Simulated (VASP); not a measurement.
# InAg3 (Pm-3m) in VASP: a series of runs

InAg3 is run at these levels: PBEsol; tasks: relaxation of cell and atoms.

All numbers are computed with VASP 6.6.1; they aren't measurements. Logs are shortened: lines on timing, memory, paths and dates and some standing lists are left out, and cuts for length are marked.

## 1. The cell of the first run

It takes space group Pm-3m (No. 221, cubic). Conventional cell: a = 4.125 Å, b = 4.125 Å, c = 4.125 Å, α = 90.00°, β = 90.00°, γ = 90.00°. Within 3.8 Å of In (site symmetry m-3m) lie 12 Ag at 2.92 Å. Ag (site symmetry 4/mmm) has 4 In at 2.92 Å and 8 Ag at 2.92 Å within 3.8 Å.

## 2. Relaxation of cell and atoms, PBEsol, target pressure 1 GPa, at which the enthalpy is minimised

INCAR reads:

```
SYSTEM = InAg3
PREC = Accurate
ENCUT = 600
EDIFF = 1E-6
ISMEAR = 0
SIGMA = 0.1
LREAL = .False.
LASPH = .True.
NELM = 80
ALGO = Fast
ISIF = 3
LWAVE = .False.
LCHARG = .False.
GGA = PS
IBRION = 2
NSW = 70
EDIFFG = -0.008
PSTRESS = 10.0
```

KPOINTS reads:

```
regular mesh
0
Gamma
  10 10 10
  0 0 0
```

POSCAR reads:

```
InAg3
1.0
    4.1245876880      0.0000000000      0.0000000000
    0.0000000000      4.1245876880      0.0000000000
    0.0000000000      0.0000000000      4.1245876880
In Ag
1 3
Direct
    0.0000000000      0.0000000000      0.0000000000
    0.0000000000      0.5000000000      0.5000000000
    0.5000000000      0.0000000000      0.5000000000
    0.5000000000      0.5000000000      0.0000000000
```

Potentials or basis: VASP PAW PBE potentials, release 64 (In_d, Ag).

The run is started by

```console
cat potpaw_PBE.64/In_d/POTCAR potpaw_PBE.64/Ag/POTCAR > POTCAR
mpirun -np 1 vasp_std > vasp.out
```

OUTCAR:

```text
SYSTEM = InAg3
   PREC = Accurate
   ENCUT = 600
   EDIFF = 1E-6
   ISMEAR = 0
   LREAL = .False.
   LASPH = .True.
   NELM = 80
   ISIF = 3
   GGA = PS
   IBRION = 2
   NSW = 70
   EDIFFG = -0.008
   PSTRESS = 10.0

 ion  position               nearest neighbor table
   1  0.000  0.000  0.000-   2 2.92   3 2.92   4 2.92   2 2.92   3 2.92   2 2.92   4 2.92   2 2.92
                             3 2.92   4 2.92   3 2.92   4 2.92
   2  0.000  0.500  0.500-   1 2.92   3 2.92   4 2.92   1 2.92   4 2.92   1 2.92   3 2.92   1 2.92
                             3 2.92   4 2.92   4 2.92   3 2.92
   3  0.500  0.000  0.500-   1 2.92   2 2.92   4 2.92   1 2.92   4 2.92   2 2.92   4 2.92   4 2.92
                             1 2.92   2 2.92   1 2.92   2 2.92
   4  0.500  0.500  0.000-   1 2.92   2 2.92   3 2.92   2 2.92   3 2.92   1 2.92   3 2.92   3 2.92
                             1 2.92   2 2.92   2 2.92   1 2.92

  LATTYP: Found a simple cubic cell.
 ALAT       =     4.1245876880

  Lattice vectors:

 A1 = (   4.1245876880,   0.0000000000,   0.0000000000)
 A2 = (   0.0000000000,   4.1245876880,   0.0000000000)
 A3 = (   0.0000000000,   0.0000000000,   4.1245876880)

Analysis of symmetry for initial positions (statically):
=====================================================================
 Subroutine PRICEL returns:
 Original cell was already a primitive cell.

 Routine SETGRP: Setting up the symmetry group for a
 simple cubic supercell.

 Subroutine GETGRP returns: Found 48 space group operations
 (whereof 48 operations were pure point group operations)
 out of a pool of 48 trial point group operations.

The static configuration has the point symmetry O_h .

Analysis of symmetry for dynamics (positions and initial velocities):
=====================================================================
 Subroutine PRICEL returns:
 Original cell was already a primitive cell.

 Routine SETGRP: Setting up the symmetry group for a
 simple cubic supercell.

 Subroutine GETGRP returns: Found 48 space group operations
 (whereof 48 operations were pure point group operations)
 out of a pool of 48 trial point group operations.

The dynamic configuration has the point symmetry O_h .

 Subroutine INISYM returns: Found 48 space group operations
 (whereof 48 operations are pure point group operations),
 and found     1 'primitive' translations

----------------------------------------------------------------------------------------

                                     Primitive cell

  volume of cell :      70.1684

  direct lattice vectors                    reciprocal lattice vectors
     4.124587688  0.000000000  0.000000000     0.242448476  0.000000000  0.000000000
     0.000000000  4.124587688  0.000000000     0.000000000  0.242448476  0.000000000
     0.000000000  0.000000000  4.124587688     0.000000000  0.000000000  0.242448476

  length of vectors
     4.124587688  4.124587688  4.124587688     0.242448476  0.242448476  0.242448476

  position of ions in fractional coordinates (direct lattice)
     0.000000000  0.000000000  0.000000000
     0.000000000  0.500000000  0.500000000
     0.500000000  0.000000000  0.500000000
     0.500000000  0.500000000  0.000000000

  ion indices of the primitive-cell ions
   primitive index   ion index
                 1           1
                 2           2
                 3           3
                 4           4

----------------------------------------------------------------------------------------

 KPOINTS: regular mesh

Automatic generation of k-mesh.
 Grid dimensions read from file:
 generate k-points for:   10   10   10

 Generating k-lattice:

  Cartesian coordinates                     Fractional coordinates (reciprocal lattice)
     0.024244848  0.000000000  0.000000000     0.100000000  0.000000000  0.000000000
     0.000000000  0.024244848  0.000000000     0.000000000  0.100000000  0.000000000
     0.000000000  0.000000000  0.024244848     0.000000000  0.000000000  0.100000000

  Length of vectors
     0.024244848  0.024244848  0.024244848

  Shift w.r.t. Gamma in fractional coordinates (k-lattice)
     0.000000000  0.000000000  0.000000000

 Subroutine IBZKPT returns following result:
 ===========================================

 Found     56 irreducible k-points:

 Following reciprocal coordinates:
            Coordinates               Weight
  0.000000  0.000000  0.000000      1.000000
  0.100000  0.000000  0.000000      6.000000
  0.200000  0.000000  0.000000      6.000000
  0.300000  0.000000  0.000000      6.000000
  0.400000  0.000000  0.000000      6.000000
  0.500000  0.000000  0.000000      3.000000
[... 16 lines left out ...]
  0.200000  0.100000  0.100000     24.000000
  0.300000  0.100000  0.100000     24.000000
 [... further k-points ...]
   k-points           NKPTS =     56   k-points in BZ     NKDIM =     56   number of bands    NBANDS=     27
   number of dos      NEDOS =    301   number of ions     NIONS =      4
   total plane-waves  NPLWV =  46656
   dimension x,y,z NGX =    36 NGY =   36 NGZ =   36
   dimension x,y,z NGXF=    72 NGYF=   72 NGZF=   72
   ions per type =               1   3
   NGX,Y,Z   is equivalent  to a cutoff of  14.51, 14.51, 14.51 a.u.
   NGXF,Y,Z  is equivalent  to a cutoff of  29.02, 29.02, 29.02 a.u.
 SYSTEM =  InAg3
   PREC   = accura    normal or accurate (medium, high low for compatibility)
   ISTART =      0    job   : 0-new  1-cont  2-samecut
   ICHARG =      2    charge: 1-file 2-atom 10-const
   ISPIN  =      1    spin polarized calculation?
   LNONCOLLINEAR =      F non collinear calculations
   LSORBIT =      F    spin-orbit coupling
   LASPH  =      T    aspherical Exc in radial PAW
   ENCUT  =  600.0 eV  44.10 Ry    6.64 a.u.   8.24  8.24  8.24*2*pi/ulx,y,z
   NELM   =     80;   NELMIN=  2; NELMDL= -5     # of ELM steps
   EDIFF  = 0.1E-05   stopping-criterion for ELM
   LREAL  =      F    real-space projection
   EDIFFG = -.8E-02   stopping-criterion for IOM
   NSW    =     70    number of steps for IOM
   IBRION =      2    ionic relax: 0-MD 1-quasi-New 2-CG
   NFREE  =      1    steps in history (QN), initial steepest desc. (CG)
   ISIF   =      3    stress and relaxation
   ISYM   =      2    0-nonsym 1-usesym 2-fastsym
   POTIM  = 0.5000    time-step for ionic-motion
   TEBEG  =    0.0;   TEEND  =   0.0 temperature during run
   PSTRESS=   10.0 pullay stress
   NELECT =      46.0000    total number of electrons
   NUPDOWN=      -1.0000    fix difference up-down
   EMIN   =  10.00;   EMAX   =-10.00  energy-range for DOS
   EFERMI =   0.00;   METHOD = LEGACY
   ISMEAR =     0;   SIGMA  =   0.10  broadening in eV -4-tet -1-fermi 0-gaus
   EFERMI_NEDOS =   21; number of points for ismear=-14 and -15
   IALGO  =     68    algorithm
   IMIX   =      4    mixing-type and parameters
     AMIX     =   0.40;   BMIX     =  1.00
     AMIX_MAG =   1.60;   BMIX_MAG =  1.00
  volume/ion in A,a.u.               =      17.54       118.38
  Fermi-wavevector in a.u.,A,eV,Ry     =   1.422155  2.687483 27.518117  2.022525
  Thomas-Fermi vector in A             =   2.542889
   LORBIT       =      0    0 simple, 1 ext, 2 COOP (PROOUT), +10 PAW based schemes
   GGA     = PS    functional components
   LHFCALC =     F    Hartree Fock is set to
   AEXX    =    0.0000 exact exchange contribution
   IVDW    =     0    specifies the selected vdW correction
   LEPSILON=     F    determine dielectric tensor
   LRPA    =     F    only Hartree local field effects (RPA)
 conjugate gradient relaxation of ions
 non-spin polarized calculation
 RMM-DIIS sequential band-by-band and
 Gauss-broadening in eV      SIGMA  =   0.10
  energy-cutoff  :      600.00
  volume of cell :       70.17
 maximum number of plane-waves:      2367
 NGX is ok and might be reduce to    36
   NGX = 17   NGY = 17   NGZ = 17

--------------------------------------- Ionic step        1  -------------------------------------------

 number of electron      45.9999979 magnetization

 Free energy of the ion-electron system (eV)
  ---------------------------------------------------
  ext. energy  EPLUGINS =         0.00000000
  ---------------------------------------------------
  free energy    TOTEN  =       -13.15698747 eV

  energy without entropy =      -13.15259876  energy(sigma->0) =      -13.15479311

------------------------ aborting loop because EDIFF is reached ----------------------------------------

  FORCE on cell =-STRESS in cart. coord.  units (eV):
  Direction    XX          YY          ZZ          XY          YZ          ZX
  --------------------------------------------------------------------------------------
  -------------------------------------------------------------------------------------
  Total        0.4830247      0.4830247      0.4830247      0.0000000      0.0000000     -0.0000000
  in kB       11.0290555     11.0290555     11.0290555      0.0000000      0.0000000     -0.0000000
  external PRESSURE =       1.0290555 kB  Pullay stress =      10.0000000 kB
[... 65 lines left out ...]
  enthalpy is  TOTEN    =       -12.7189303148 eV   P V=        0.4386711096

--------------------------------------- Ionic step        3  -------------------------------------------

 number of electron      45.9999979 magnetization

 Free energy of the ion-electron system (eV)
  ---------------------------------------------------
  ext. energy  EPLUGINS =         0.00000000
  ---------------------------------------------------
  free energy    TOTEN  =       -13.15708607 eV

  energy without entropy =      -13.15269233  energy(sigma->0) =      -13.15488920

 E-fermi :   9.4013     XC(G=0): -12.3182

 val. band max:        9.4012520887   @ k =   0.5000   0.3000   0.3000
 cond. band min:       9.5055681188   @ k =   0.5000   0.5000   0.4000
 fundamental gap:      0.1043160301
 Fermi energy:         9.4012758506

 k-point     1 :       0.0000    0.0000    0.0000
  band No.  band energies     occupation
      1      -5.3699      2.00000
      2      -5.3699      2.00000
      3      -5.3303      2.00000
      4      -5.3303      2.00000
      5      -5.3303      2.00000
      6      -0.1964      2.00000
[... 709 lines left out ...]
     26      14.4869      0.00000
     27      14.8629      0.00000

 [... further k-points ...]

------------------------ aborting loop because EDIFF is reached ----------------------------------------

  FORCE on cell =-STRESS in cart. coord.  units (eV):
  Direction    XX          YY          ZZ          XY          YZ          ZX
  --------------------------------------------------------------------------------------
  -------------------------------------------------------------------------------------
  Total        0.4175061      0.4175061      0.4175061     -0.0000000     -0.0000000     -0.0000000
  in kB        9.5307207      9.5307207      9.5307207     -0.0000000     -0.0000000     -0.0000000
  external PRESSURE =      -0.4692793 kB  Pullay stress =      10.0000000 kB
[... 19 lines left out ...]
  FREE ENERGIE OF THE ION-ELECTRON SYSTEM (eV)
  ---------------------------------------------------
  free  energy   TOTEN  =       -13.1570860718 eV

  energy  without entropy=      -13.1526923270  energy(sigma->0) =      -13.15488920

  enthalpy is  TOTEN    =       -12.7190225827 eV   P V=        0.4380634891

 reached required accuracy - stopping structural energy minimisation
```

Wall time 4 min (1 thread of Intel Xeon Platinum 8259CL at 2.50GHz (Skylake/Cascade Lake), shared host); peak memory 0.29 GiB.

What came out:

```
Free energy                                                : -13.1571 eV
Relaxed volume                                             : 17.55 Å³/atom
Relaxed cell                                               : a = 4.125 Å, b = 4.125 Å, c = 4.125 Å, α = 90.00°, β = 90.00°, γ = 90.00°
Space group after relaxing (to 0.1 Å)                      : Pm-3m (No. 221)
Energy change on relaxing (the run minimises the enthalpy) : -0.0 meV/atom
Ionic steps                                                : 3
Pressure after relaxing                                    : 1.0 GPa
Band gap on the k mesh                                     : zero (bands 23 and 24 overlap by 5.11 eV)
```

Final structure:
```xyz
4
Lattice="4.1249 0.0000 0.0000 0.0000 4.1249 0.0000 0.0000 0.0000 4.1249" Properties=species:S:1:pos:R:3 pbc="T T T"
In    0.0000    0.0000    0.0000
Ag    0.0000    2.0625    2.0625
Ag    2.0625    0.0000    2.0625
Ag    2.0625    2.0625    0.0000
```

Caveat: the cell is relaxed towards a set pressure, so the run minimises the enthalpy, not the energy; the PAW data sets were made with another functional, which shifts forces and pressure a little; spin-orbit coupling is left out, which moves the levels of the heavy elements.

## 3. Relaxation of cell and atoms, PBEsol, target pressure -1 GPa, at which the enthalpy is minimised

This run uses another cell than the first one, of 17.89 Å³/atom.

INCAR reads:

```
PREC     = Accurate       # precision mode
ENCUT    = 600            # plane-wave cutoff, eV
EDIFF    = 1E-6           # SCF threshold, eV
ISMEAR   = 0              # smearing method
SIGMA    = 0.1            # smearing width, eV
LREAL    = F              # projectors in reciprocal space
LASPH    = T              # aspherical terms in the spheres
NELM     = 80             # most SCF steps
ALGO     = Fast           # electronic algorithm
ISIF     = 3              # what is computed and relaxed
LWAVE    = F              # write WAVECAR
LCHARG   = F              # write CHGCAR
GGA      = PS             # functional
IBRION   = 2              # ionic algorithm
NSW      = 70             # ionic steps
EDIFFG   = -0.008         # ionic threshold
PSTRESS  = -10.0
```

KPOINTS reads:

```
regular mesh
0
Gamma
  10 10 10
```

POSCAR reads:

```
InAg3
1.0
    4.1516340502      0.0000000000      0.0000000000
    0.0000000000      4.1516340502      0.0000000000
    0.0000000000      0.0000000000      4.1516340502
In Ag
1 3
Direct
    0.0000000000      0.0000000000      0.0000000000
    0.0000000000      0.5000000000      0.5000000000
    0.5000000000      0.0000000000      0.5000000000
    0.5000000000      0.5000000000      0.0000000000
```

Potentials or basis: VASP PAW PBE potentials, release 64 (In_d, Ag).

The run is started by

```console
cat potpaw_PBE.64/In_d/POTCAR potpaw_PBE.64/Ag/POTCAR > POTCAR
mpirun -np 1 vasp_std > vasp.out
```

Wall time 8.2 min (1 thread of Intel Xeon Platinum 8259CL at 2.50GHz (Skylake/Cascade Lake), shared host); peak memory 0.3 GiB.

The run converged. Its results:

```yaml
Free_energy: -13.1574 eV
Relaxed_volume: 17.87 Å³/atom
Relaxed_cell: a = 4.150 Å, b = 4.150 Å, c = 4.150 Å, α = 90.00°, β = 90.00°, γ = 90.00°
Space_group_after_relaxing_to_0.1_Å: Pm-3m (No. 221)
Energy_change_on_relaxing_the_run_minimises_the_enthalpy: -0.1 meV/atom
Ionic_steps: 20
Pressure_after_relaxing: -1.0 GPa
Band_gap_on_the_k_mesh: zero (bands 23 and 24 overlap by 5.05 eV)
```

The path:
```
step  energy change (eV)  largest force (eV/Å)  pressure (GPa)  volume (Å³)
   1              0.0000                0.0000           -0.91        71.56
   2              0.0008                0.0000           -1.25        71.67
   3              0.0002                0.0000           -1.09        71.59
   4              0.0001                0.0000           -1.10        71.57
   5              0.0001                0.0000           -1.08        71.57
   6              0.0000                0.0000           -1.08        71.56
   7              0.0000                0.0000           -1.09        71.56
   8              0.0000                0.0000           -1.08        71.56
   9              0.0000                0.0000           -1.08        71.56
  10              0.0000                0.0000           -1.08        71.56
  11              0.0000                0.0000           -1.08        71.56
  12              0.0000                0.0000           -1.07        71.56
  13              0.0000                0.0000           -1.07        71.56
  14              0.0000                0.0000           -1.07        71.56
  15              0.0000                0.0000           -1.07        71.56
  16              0.0000                0.0000           -1.07        71.56
  17              0.0000                0.0000           -1.07        71.56
  18              0.0000                0.0000           -1.07        71.56
  19              0.0000                0.0000           -1.07        71.56
  20             -0.0004                0.0000           -0.96        71.49
```

Final structure:
```cif
data_structure
_symmetry_space_group_name_H-M 'P 1'
_symmetry_Int_Tables_number 1
_cell_length_a 4.1503
_cell_length_b 4.1503
_cell_length_c 4.1503
_cell_angle_alpha 90.000
_cell_angle_beta 90.000
_cell_angle_gamma 90.000
_cell_volume 71.49
loop_
_atom_site_label
_atom_site_type_symbol
_atom_site_fract_x
_atom_site_fract_y
_atom_site_fract_z
_atom_site_occupancy
In1 In 0.00000 0.00000 0.00000 1
Ag1 Ag 0.00000 0.50000 0.50000 1
Ag2 Ag 0.50000 0.00000 0.50000 1
Ag3 Ag 0.50000 0.50000 0.00000 1
```

Levels at points of the mesh, in eV from the Fermi level:
| k point | band 21 | band 22 | band 23 | band 24 | band 25 | band 26 |
| --- | --- | --- | --- | --- | --- | --- |
| (0.00, 0.00, 0.00) | -3.30 | -0.29 | -0.29 | -0.29 | 3.00 | 4.72 |
| (0.50, 0.00, 0.00) | -3.90 | -3.30 | 3.22 | 3.22 | 3.36 | 4.27 |
| (0.50, 0.50, 0.00) | -3.16 | -2.59 | -1.73 | -1.73 | 5.55 | 5.55 |
| (0.50, 0.50, 0.50) | -2.38 | -2.38 | -2.38 | -0.87 | -0.43 | 1.91 |

Caveat: the cell is relaxed towards a set pressure, so the run minimises the enthalpy, not the energy; the PAW data sets were made with another functional, which shifts forces and pressure a little; spin-orbit coupling is left out, which moves the levels of the heavy elements.

(Continued in part 2 of 2.)
